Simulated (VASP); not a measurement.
MgAlSi: single point with PBEsol

MgAlSi:

```
Mg Al Si
1.0
     4.06234    0.00000    0.00000
    -2.03117    3.51809    0.00000
     0.00000    0.00000    4.56869
Mg Al Si
1 1 1
Direct
  0.00000 0.00000 0.00000
  0.66667 0.33333 0.50000
  0.33333 0.66667 0.50000
```

The cell comes from a database or a generator and needn't be the stable form of this composition.

The cell isn't the ideal one: Sr replaced by Mg, lengths x 0.924, strained and moved within the space group.

- Program: VASP 6.6.1
- Task: single point
- Functional: PBEsol
- Potentials or basis: VASP PAW PBE potentials, release 64 (Mg, Al, Si)
- Cutoff: 520 eV
- k mesh: 12 × 12 × 10
- Occupations: gaussian, width 0.1 eV
- Spin: no spin polarisation

| Quantity | Value |
| --- | --- |
| Pressure | -0.7 GPa |
| Band gap on the k mesh | none (metal or under the smearing width) |

Stress tensor (GPa, compression positive):
```
 1.95  0.00  0.00
 0.00  1.95  0.00
 0.00  0.00 -5.97
```

Levels at points of the mesh, in eV from the Fermi level:
```
           k point  band 1  band 2  band 3  band 4  band 5  band 6  band 7  band 8  band 9
(0.00, 0.00, 0.00)  -10.50   -2.78   -1.31   -1.08   -1.08    2.00    2.00    2.07    5.12
(0.50, 0.00, 0.00)   -8.49   -6.65   -2.54   -0.76   -0.46    0.80    1.71    2.15    5.84
(0.00, 0.00, 0.50)  -10.06   -5.70   -0.87   -0.87    2.30    2.53    2.53    4.35    5.61
(0.50, 0.00, 0.50)   -8.17   -6.12   -3.16   -2.38   -2.25    0.46    2.93    3.20    7.76
```

Run time: 57 s on 1 thread of Intel(R) Xeon(R) Platinum 8488C (Sapphire Rapids) (shared host), peak memory 0.24 GiB.

Caveat: the PAW data sets were made with another functional, which shifts forces and pressure a little.
